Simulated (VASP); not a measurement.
# CeZn2Ni (P4/mmm) in VASP: reference runs, part 3 of 3

VASP 6.6.1. Earlier steps stand in the parts before.

**9. Equation of state, PBE, collinear spin, ferromagnetic start, 19.47 Å³/atom (volume scaled by 1.06)**

INCAR

```
ALGO = Normal ; EDIFF = 1E-7
ENCUT = 520 ; GGA = PE
ISIF = 2 ; ISMEAR = -1
ISPIN = 2 ; LASPH = T
LCHARG = F ; LMAXMIX = 6
LORBIT = 11 ; LREAL = F
LWAVE = F ; MAGMOM = 1 0 0 1
NBANDS = 35 ; NELM = 150
PREC = Accurate ; SIGMA = 0.05
```

KPOINTS

```
k-points
0
Gamma
  7 7 6
```

POSCAR

```
CeZn2Ni
1.0
    3.9401815948      0.0000000000      0.0000000000
    0.0000000000      3.9401815948      0.0000000000
    0.0000000000      0.0000000000      5.0157487297
Ce Zn Ni
1 2 1
Direct
    0.0000000000      0.0000000000      0.0000000000
    0.0000000000      0.5000000000      0.5000000000
    0.5000000000      0.0000000000      0.5000000000
    0.5000000000      0.5000000000      0.0000000000
```

Potentials or basis: VASP PAW PBE potentials, release 64 (Ce, Zn, Ni).

Launch:

```console
$ cat potpaw_PBE.64/Ce/POTCAR potpaw_PBE.64/Zn/POTCAR potpaw_PBE.64/Ni/POTCAR > POTCAR
$ mpirun -np 1 vasp_std > vasp.out
```

Wall time 13 min (1 thread of Intel Xeon 6975P-C (Granite Rapids), shared host); peak memory 0.36 GiB.

Results (log left out):

```
Free energy                                           : -14.0047 eV
Pressure                                              : -3.2 GPa
Band gap on the k mesh                                : none (metal or under the smearing width)
Net moment                                            : 0.00 μB per cell
Valence electrons inside the program's atomic spheres : Ce 9.70; Zn 10.71; Ni 9.14
```

Caveat: the magnetic or orbital state may not be the lowest; spin-orbit coupling is left out, which moves the levels of the heavy elements; without U or exact exchange the f levels are misplaced, which can close gaps and shift moments and volumes.

**10. Equation of state, PBE, collinear spin, ferromagnetic start**

This step only gathers the single runs of the series.

What came out:

```
Equilibrium volume                        : 18.53 Å³/atom
Bulk modulus at fixed shape and positions : 71 GPa
Pressure derivative of the bulk modulus   : 4.6
```

Energy against volume, from the lowest point:
| volume (Å³/atom) | energy (meV/atom) |
| --- | --- |
| 17.264 | 21.64 |
| 17.631 | 10.31 |
| 17.998 | 3.25 |
| 18.365 | 0.00 |
| 18.733 | 0.16 |
| 19.100 | 3.38 |
| 19.467 | 9.33 |

Caveat: the magnetic or orbital state may not be the lowest; the cell was scaled at fixed shape and fractional positions, which overstates the stiffness of a crystal with free parameters, most of all of layers and chains; spin-orbit coupling is left out, which moves the levels of the heavy elements; without U or exact exchange the f levels are misplaced, which can close gaps and shift moments and volumes.

**11. Summary**

```csv
task,cell,gap on the mesh (eV),pressure (GPa),moment (μB)
single point,as given,none,0.6,0.00
single point,"atoms moved at random, drawn with an rms of 0.05 Å",none,0.6,0.00
equation of state,as given,-,-,-
```

Alike in all rows: level PBE; potentials or basis VASP PAW PBE potentials, release 64 (Ce, Zn, Ni); spin collinear, ferromagnetic start; k mesh 7 × 7 × 6; cutoff (eV) 520; smearing fermi-dirac 0.05 eV.

Caveats: the magnetic or orbital state may not be the lowest; spin-orbit coupling is left out, which moves the levels of the heavy elements; without U or exact exchange the f levels are misplaced, which can close gaps and shift moments and volumes; the cell was scaled at fixed shape and fractional positions, which overstates the stiffness of a crystal with free parameters, most of all of layers and chains (some runs).

Absolute energies hang on the potentials; compare differences alone.
